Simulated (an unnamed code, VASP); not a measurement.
**O: VASP beside the unnamed code**

Aim: how closely do two programs agree when they are given the same cell, functional and k mesh?

Method: plane waves, with VASP 6.6.1 beside it; single point at PBEsol, in the unnamed code.

## (1) Starting point

The structure is monoclinic, space group C2/m (No. 12). Conventional cell: a = 5.703 Å, b = 3.325 Å, c = 4.363 Å, α = 90.00°, β = 123.29°, γ = 90.00°. Nearest to O lie 1 O at 1.22 Å.

## (2) VASP: single point, PBEsol

With cell and atoms fixed, the geometry can't cause a difference; cores, projectors, grids and the points listed under the comparison can.

Lines of VASP's logs that name or quote its potential files are left out.

INCAR reads:

```
SYSTEM = O
PREC = Accurate
ENCUT = 520
EDIFF = 1E-06
NELM = 100
ISMEAR = -1
SIGMA = 0.05
LREAL = .FALSE.
ALGO = Normal
GGA = PS
NBANDS = 12
LORBIT = 11
LWAVE = .FALSE.
LCHARG = .FALSE.
KPAR = 2
ISIF = 2
```

POSCAR reads:

```
O
1.0
    2.8514028533     -1.6624159400      0.0000000000
    2.8514028533      1.6624159400      0.0000000000
   -2.3944914034      0.0000000000      3.6470501824
O
2
Direct
    0.0254538300      0.0254538300      0.1555740200
    0.9745461700      0.9745461700      0.8444259800
```

KPOINTS reads:

```
Automatic mesh
0
Gamma
7 7 5
0 0 0
```

PAW data sets: O (PBE family, release 64).

Command:

```
> mpirun -np 2 vasp_std
```

Numbers of over 12 decimals in the logs are rounded to 6 here.

The program printed:

```text
[banner, memory and clock lines left out]
running    2 mpi-ranks, on    1 nodes
 distrk:  each k-point on    1 cores,    2 groups
 distr:  one band on    1 cores,    1 groups

 POSCAR found type information on POSCAR O
 POSCAR found :  1 types and       2 ions
|                                                                             |
|               ----> ADVICE to this user running VASP <----                  |
|                                                                             |
|     You enforced a specific xc type in the INCAR file but a different       |
|     [... a line on the potential file left out ...]
|     I HOPE YOU KNOW WHAT YOU ARE DOING!                                     |
|                                                                             |

 LDA part: xc-table for (Slater+PW92), standard interpolation
 POSCAR, INCAR and KPOINTS ok, starting setup
 FFT: planning ... GRIDC
 FFT: planning ... GRID_SOFT
 FFT: planning ... GRID
 WAVECAR not read
 entering main loop
       N       E                     dE             d eps       ncg     rms          rms(c)
DAV:   1     0.433799342851E+02    0.43380E+02   -0.59128E+03  1728   0.875E+02
DAV:   2    -0.781369580601E+01   -0.51194E+02   -0.49644E+02  2272   0.183E+02
DAV:   3    -0.976768552435E+01   -0.19540E+01   -0.19088E+01  2100   0.347E+01
DAV:   4    -0.977656889715E+01   -0.88834E-02   -0.88783E-02  1892   0.267E+00
DAV:   5    -0.977661088530E+01   -0.41988E-04   -0.41988E-04  2024   0.180E-01    0.436E+00
DAV:   6    -0.954311589551E+01    0.23349E+00   -0.18876E-01  1940   0.433E+00    0.231E+00
DAV:   7    -0.948591739129E+01    0.57199E-01   -0.17989E-01  1924   0.410E+00    0.447E-01
DAV:   8    -0.948755743041E+01   -0.16400E-02   -0.17406E-02  1772   0.106E+00    0.187E-01
DAV:   9    -0.948772222998E+01   -0.16480E-03   -0.43203E-04  2068   0.193E-01    0.310E-02
DAV:  10    -0.948773662686E+01   -0.14397E-04   -0.76292E-05  1912   0.791E-02    0.167E-02
DAV:  11    -0.948774142151E+01   -0.47947E-05   -0.98663E-06  1848   0.324E-02    0.316E-03
DAV:  12    -0.948774172060E+01   -0.29909E-06   -0.10545E-06  1984   0.936E-03
   1 F= -.94877417E+01 E0= -.94612883E+01  d E =-.529068E-01
```

From OUTCAR (step 2):

```text
ion  position               nearest neighbor table
   1  0.025  0.025  0.156-   2 1.22
   2  0.975  0.975  0.844-   1 1.22

  LATTYP: Found a base centered monoclinic cell.
 ALAT       =     5.7028057066
 B/A-ratio  =     0.5830168607
 C/A-ratio  =     0.7650377976
 COS(beta)  =    -0.5488350190

 Subroutine GETGRP returns: Found  4 space group operations
 (whereof  4 operations were pure point group operations)

The static configuration has the point symmetry C_2h.

 Found     72 irreducible k-points:

   k-points           NKPTS =     72   k-points in BZ     NKDIM =     72   number of bands    NBANDS=     12

   dimension x,y,z NGX =    28 NGY =   28 NGZ =   32
   dimension x,y,z NGXF=    56 NGYF=   56 NGZF=   64

   ENCUT  =  520.0 eV  38.22 Ry    6.18 a.u.   6.14  6.14  8.11*2*pi/ulx,y,z

   NELECT =      12.0000    total number of electrons

 k-points in reciprocal lattice and weights: Automatic mesh
   0.00000000  0.00000000  0.00000000       0.004
   0.14285714  0.00000000  0.00000000       0.016
   0.28571429  0.00000000 -0.00000000       0.016
   0.42857143  0.00000000  0.00000000       0.016
   0.14285714  0.14285714  0.00000000       0.008
   0.28571429  0.14285714  0.00000000       0.016
   0.42857143  0.14285714  0.00000000       0.016
  -0.42857143  0.14285714  0.00000000       0.016
  -0.28571429  0.14285714 -0.00000000       0.016
[...]
-0.14285714 -0.28571429  0.40000000       0.016
  -0.14285714 -0.14285714  0.40000000       0.008

 average (electrostatic) potential at core
       1 -79.8637       2 -79.8637

 E-fermi :  -1.8346

 k-point     1 :       0.0000    0.0000    0.0000
  band No.  band energies     occupation
    ...
      2     -15.5030      2.00000
      3      -9.6487      2.00000
      4      -8.1295      2.00000
      5      -8.0932      2.00000
      6      -1.9304      1.74335
      7      -1.6484      0.04712
      8       4.8228      0.00000
      9       8.5452      0.00000
     10      12.3548      0.00000
     11      13.5439      0.00000
    ...

 k-point     2 :       0.1429    0.0000    0.0000
  band No.  band energies     occupation
    ...
      2     -15.5095      2.00000
      3      -9.6131      2.00000
      4      -8.2801      2.00000
      5      -8.1310      2.00000
      6      -1.9047      1.60511
      7      -1.7207      0.18591
      8       5.2520      0.00000
      9       8.5241      0.00000
     10      11.9378      0.00000
     11      14.0078      0.00000
    ...

 k-point     3 :       0.2857    0.0000   -0.0000
  band No.  band energies     occupation
    ...
      2     -15.5233      2.00000
      3      -9.5108      2.00000
      4      -8.6474      2.00000
      5      -8.1961      2.00000
      6      -1.9645      1.86162
      7      -1.7639      0.39137
      8       6.3597      0.00000
      9       8.4818      0.00000
     10      11.6013      0.00000
     11      12.3194      0.00000
    ...

  Total       -0.0599252     -0.8424702     -0.1957933      0.0000000      0.0000000      0.0008474
  in kB       -2.7768352    -39.0386803     -9.0727383      0.0000000      0.0000000      0.0392658
  external PRESSURE =     -16.9627513 kB  Pullay stress =       0.0000000 kB

  energy-cutoff  :      520.00
  volume of cell :       34.58
      direct lattice vectors                 reciprocal lattice vectors
     2.851402853 -1.662415940  0.000000000     0.175352283 -0.300767087  0.115128532
     2.851402853  1.662415940  0.000000000     0.175352283  0.300767087  0.115128532
    -2.394491403  0.000000000  3.647050182     0.000000000  0.000000000  0.274194198

 POSITION                                       TOTAL-FORCE (eV/Angst)
 -----------------------------------------------------------------------------------
     -0.22736      0.00000      0.56739         0.000282      0.000000      0.414446
      3.53568      0.00000      3.07966        -0.000282      0.000000     -0.414446
 -----------------------------------------------------------------------------------
    total drift:                                0.000000      0.000000      0.000000

  FREE ENERGIE OF THE ION-ELECTRON SYSTEM (eV)
  ---------------------------------------------------
  free  energy   TOTEN  =        -9.4877417206 eV

  energy  without entropy=       -9.4348348988  energy(sigma->0) =       -9.46128831

 total charge
# of ion       s       p       d       tot
------------------------------------------
    1        1.613   3.269   0.000   4.882
    2        1.613   3.269   0.000   4.882
--------------------------------------------------
tot          3.226   6.537   0.000   9.764

[... 3 further parts left out ...]
```

The k-mesh is coarse for a metal.

The run ends at a pressure of -1.70 GPa, with forces up to 0.41 eV/Å.

## (3) the unnamed code: single point, PBEsol

The unnamed code runs on its default PAW (the set named soft_2) files.

The same cell, functional, mesh and smearing now go to the unnamed code, which takes its cutoff from its data sets.

input.yaml reads:

```yaml
crystal:
  lattice:
    - [2.8514028533, -1.66241594, 0.0]
    - [2.8514028533, 1.66241594, 0.0]
    - [-2.3944914034, 0.0, 3.6470501824]
  atoms:
    - { symbol: O, position: [0.02545383, 0.02545383, 0.15557402] }
    - { symbol: O, position: [0.97454617, 0.97454617, 0.84442598] }
hamiltonian:
  xc: pbesol
  pseudopotentials: { kind: paw }
kpoints:
  mp_grid: { grid: [7, 7, 5] }
scf:
  occupations: { method: fermi_dirac, width: 0.05 }
  n_extra_bands: 4
output:
  forces: true
  stress: true
  eigenvalues: true
```

Command:

```
> dft run input.yaml --threads 2 --pin off --max-ram 4608MiB --backend cpu --events-out ev --progress --plain --runs-dir out
```

The program printed:

```text
scf.n_extra_bands = 4 over 6 filled bands (N_el = 12.0): the run solves 10 bands
Engine: dft, aarch64-unknown-linux-gnu
Pseudopotentials: kind: paw
Pseudopotential: O, paw, valence charge 6, recommended cutoff 420 eV (normal), O.paw
Functional definition: PBEsol
  exchange = pbesol_x
  correlation = pbesol_c
Crystal: 2 atoms, lattice volume = 34.576 Å³
Basis set: ecut = 420 eV, 687 PW (Γ), exchange–correlation on 48×48×60 points (8 copies of the dense FFT grid, shifted against one another)
Bands: 10, of which v1, the nominal top of the filled ones, is band 6 counted from 1 (5 counted from 0)
Symmetry: 4 space group operations
Space group: C2/m (ITA 12), of the structure as read, at distance tolerance 3.3e-5 Å
k-points: 72 of 245
Non-local potential: O, projectors of the file, l = 0: 2, l = 1: 2, l = 2: 1
PAW form: soft (Blöchl's): semilocal exchange-correlation on the pseudo side does not see the compensation charge
PAW frozen core: O, regenerated for the run's functional, and the local potential with it (the file was generated under x = pbe(κ = 0.804, μ = 0.219515), c = pbe(β = 0.066725))
PAW one-centre angular grid: O, 110 points (default); XC on 64 Gauss nodes
Initial density: superposition of atomic densities (neutral atoms: chi_scale 0, normalization atom), corrected by the library's trained network
Initial wavefunctions: pseudopotential atomic-orbital guess
Functional: x = pbesol(κ = 0.804, μ = 0.123457), c = pbesol(β = 0.046)
SCF iter   1: F=—  HF=-1115.799721 eV  |F-HF|=—  |Δ(HF+E_count)|=         —  Δρ=1.14e-2  dr2=2.99e-2  ethr=1.77e-3  ⟨swp⟩=5.3  Hψ=4233  notcnv=0
preconditioner: auto → LDOS  [metal: Δε(μ)=0.010 eV  Ē_g=14.705 eV  σ=0.050 eV  W_gap=0.05  n_scr=4 (ndim 8)  ℏωp=20.0 eV  f_vac=0.231  D(μ)=6.31/eV (n_scr^D=100)  β→1.0]
SCF iter   2: F=—  HF=-1115.794016 eV  |F-HF|=—  |Δ(HF+E_count)|=   5.70e-3  Δρ=1.20e-2  dr2=1.45e-2  ethr=2.49e-4  ⟨swp⟩=3.0  Hψ=1944  notcnv=0
SCF iter   3: F=—  HF=-1115.794541 eV  |F-HF|=—  |Δ(HF+E_count)|=   5.25e-4  Δρ=1.13e-2  dr2=1.21e-2  ethr=1.21e-4  ⟨swp⟩=2.0  Hψ=936  notcnv=0
SCF iter   4: F=—  HF=-1115.792684 eV  |F-HF|=—  |Δ(HF+E_count)|=   1.86e-3  Δρ=1.44e-3  dr2=5.09e-4  ethr=1.01e-4  ⟨swp⟩=2.0  Hψ=854  notcnv=0
SCF iter   5: F=—  HF=-1115.792828 eV  |F-HF|=—  |Δ(HF+E_count)|=   1.44e-4  Δρ=1.71e-4  dr2=4.19e-6  ethr=4.24e-6  ⟨swp⟩=2.4  Hψ=1234  notcnv=0
SCF iter   6: F=—  HF=-1115.792841 eV  |F-HF|=—  |Δ(HF+E_count)|=   1.30e-5  Δρ=2.99e-5  dr2=2.25e-7  ethr=3.49e-8  ⟨swp⟩=2.1  Hψ=1036  notcnv=0
SCF iter   7: F=-1115.792842 eV  HF=-1115.792842 eV  |F-HF|=1.10e-8  |Δ(HF+E_count)|=   3.43e-7  Δρ=8.08e-6  dr2=1.25e-8  ethr=8.33e-10  ⟨swp⟩=5.0  Hψ=3271  notcnv=0
SCF 1 converged in 7 iterations: F = -1115.792842 eV  dr2 = 1.25e-8
  greatest PAW one-centre occupation: 0.883 electrons in one spin orbital (limit 2), on the O atom at site 1 (counted from 0), in its partial waves of l = 0
SCF converged after 7 iterations
Free energy (F): -1115.792842 eV
Harris-Foulkes:  -1115.792842 eV  (|F-HF|=1.10e-8)
Internal energy: -1115.739981 eV  (E = F + TS)
E sigma→0 (E₀):  -1115.766411 eV
Entropy (-TS):   -0.052861 eV (-26.430 meV/atom)
Fermi energy:    -0.474481 eV
--- Per-component energies (eV) ---
  E_band       = -127.891014
  E_kinetic    = 339.192049
  E_local      = -1003.480968  (includes V_loc(G=0)·N_el)
  E_nonlocal   = 97.665592
  E_hartree    = 343.489437
  E_xc         = -140.355115
  E_vxc        = -179.622779  (∫ρ·V_xc dr)
  E_paw        = -302.321638  (= ΣΔE_a)
  E_vpaw       = -68.630231  (= ΣTr[D̂ρ^β])
  E_aug_tail   = 0.004643  (compensation charges beyond the density's cutoff)
  E_ewald      = -450.004556
  E_core_change = 0.070576  (= ΣΔE_core)
  E_smearing   = -0.052861  (= −TS)
  E_closure    = -0.000000  (closes the sum)
  Σ components = -1115.792842   (vs F -1115.792842, Δ=0.00e0)
--- Forces (eV/Å), atoms counted from 1 ---
  atom   1  O      0.45572453    -0.00000000    -0.71642139
  atom   2  O     -0.45572453     0.00000000     0.71642139
  max |Σ_I F_I| component: 1.11e-16 eV/Å
--- Stress (GPa, compression-positive) ---
       -0.939287       0.000000       2.399563
        0.000000      -3.662098      -0.000000
        2.399561      -0.000000      -6.567161
  P = ⅓ Tr σ = -3.7228 GPa (-37.228 kbar)
--- Band table (eV; the first three rows and the last of 72) ---
  k-point 0: bands = ["-26.8351", "-14.2124", "-8.3264", "-6.7650", "-6.7283", "-0.5701", "-0.2883", "6.1524", "10.0362", "13.7012"]
  k-point 1: bands = ["-26.8231", "-14.3780", "-8.0241", "-6.7901", "-6.7598", "-0.4947", "-0.2403", "6.1272", "9.6138", "11.6733"]
  k-point 2: bands = ["-26.8037", "-14.6228", "-7.5255", "-6.8312", "-6.8300", "-0.3681", "-0.1643", "6.2797", "8.0561", "11.4318"]
  k-point 71: bands = ["-26.7119", "-14.3373", "-7.7638", "-7.5213", "-7.1046", "-0.7415", "-0.4629", "7.8533", "10.3238", "11.4535"]
```

It took 1.5 s on 2 threads of Arm Neoverse N1, shared host; peak memory 0.27 GiB.

In the SCF lines HF is the Harris–Foulkes energy and dr2 the Hartree energy of the density residual, in eV; the loop may stop once dr2 is under the threshold and the program's other checks hold. Hψ counts applications of the Hamiltonian.

The run ends at a pressure of -3.72 GPa, with forces up to 0.85 eV/Å.

## (4) Comparison

Known differences besides the PAW data sets themselves: the cutoff is 420 eV in the unnamed code and 520 eV in VASP; the unnamed code makes its cores anew for this functional, VASP keeps those of its PBE data sets; VASP leaves aspherical gradient terms in its spheres out (LASPH is not set), the unnamed code keeps them. Total energies have different zeros and are not compared.

Compared:

```
      quantity  unnamed  VASP  difference
pressure (GPa)   -3.72  -1.70       -2.03
```

Forces (eV/Å; atoms numbered as in POSCAR):

```
atom       unnamed x, y, z          VASP x, y, z
  O1  0.456, 0.000, -0.716   0.000, 0.000, 0.414
  O2  -0.456, 0.000, 0.716  0.000, 0.000, -0.414
```

The forces differ by 704 meV/Å r.m.s., which is 294.2 % of the r.m.s. force of 0.24 eV/Å (both taken over all components). The unnamed code's pressure holds a Pulay correction of 0.80 GPa; VASP's holds none.

## (5) Further runs

The difference is large enough to ask for its cause, so further runs change the set-up of one program at a time, as the table lists.

| run | r.m.s. force difference (% of the r.m.s. force) |
| --- | --- |
| as above | 294 |
| cores kept as stored, as VASP does, whose cores stay as stored | 279 |
| unnamed code's larger PAW set (cutoff 900 eV) | 277 |
| norm-conserving potentials (cutoff 1143 eV) | 327 |

Wall times of the further runs, in the table's order: the unnamed code 2 s, the unnamed code 5.1 s and the unnamed code 4.6 s, on 2 threads of Arm Neoverse N1, shared host.

## (6) Outcome

```json
{"r.m.s. force difference (single point, PBEsol)": "294 % of the r.m.s. force", "difference in pressure (single point, PBEsol)": "-2.0 GPa"}
```

**Reading.** The r.m.s. force difference is 294 % of the r.m.s. force (single point, PBEsol), beyond the 3 % picked in this series as the mark of a large difference. Also far apart in the single point, PBEsol pair: the difference in pressure, -2.0 GPa. For single point, PBEsol: no further run halves the r.m.s. force difference; only the unnamed code's side was varied, and the unnamed code's runs with other potentials lie closer to each other than to VASP, which for this quantity points to VASP's side; this was not tested here. 1 further run on this material is not shown. Differences of this kind measure data sets and numerical settings, not the functional's error against experiment.

[Lines on the potential files, build, host, timing and source positions are cut from VASP's logs without a mark.]

[Logs are printed without paths, hosts, clocks, repeated set-up lines and the standing remarks that a program may print on its own settings, such as how far it seeks lower states.]

[Hosts, paths, dates, database ids (printed as entryN), source tags and the programs' standing remarks are cut or masked in the printed files.]
